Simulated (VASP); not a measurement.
Input:

```yaml
crystal:
  lattice:
    - [2.06295, -3.57314, 0.00000]
    - [2.06295, 3.57314, 0.00000]
    - [0.00000, 0.00000, 6.70342]
  atoms:
    - { symbol: Cd, position: [0.66667, 0.33333, 0.50002] }
    - { symbol: Cd, position: [0.33333, 0.66667, 0.00002] }
    - { symbol: S, position: [0.66667, 0.33333, 0.87698] }
    - { symbol: S, position: [0.33333, 0.66667, 0.37698] }
```

Method: PBEsol GGA, VASP's PBE PAW potentials (set 64) (plane waves; VASP). Settings: 530 eV cut-off, 6×6×3 Γ-centred mesh, Gaussian smearing of 0.050 eV, potentials Cd S.

Task: Give the elastic stiffness tensor with the ions relaxed (GPa, in the frame of the cell).

Result: 
```csv
,xx,yy,zz,yz,xz,xy
xx,86.4,53.9,46.5,0.0,0.0,0.0
yy,53.9,86.4,46.5,0.0,0.0,0.0
zz,46.5,46.5,95.3,0.0,0.0,0.0
yz,0.0,0.0,0.0,14.8,0.0,0.0
xz,0.0,0.0,0.0,0.0,14.8,0.0
xy,0.0,0.0,0.0,0.0,0.0,16.2
```

Task: Estimate the Hill bulk modulus, Hill shear modulus, Young's modulus, Poisson's ratio.

Result: 
The Hill bulk modulus is 62.4 GPa and the Hill shear modulus is 16.9 GPa. The Young's modulus is 46.6 GPa and the Poisson's ratio is 0.375.

Measured: C11 83.1 GPa (computed value off by +3.9 %), C12 50.4 GPa (computed value off by +6.9 %), C13 46.2 GPa (computed value off by +0.6 %), C33 94.8 GPa (computed value off by +0.5 %), C44 15.3 GPa (computed value off by -3.7 %), as given by Oses et al., (2018), arXiv:1811.08464. The calculation is for a static lattice, while the measured C11, C12, C13, C33, C44 hold thermal and zero-point effects, which are part of the difference.

The compound is CdS in the wurtzite structure. It was relaxed first, but a pressure of 0.4 GPa remained in the cell used here, which can shift the elastic constants slightly, so the smallest deviations from the measured values mean little.
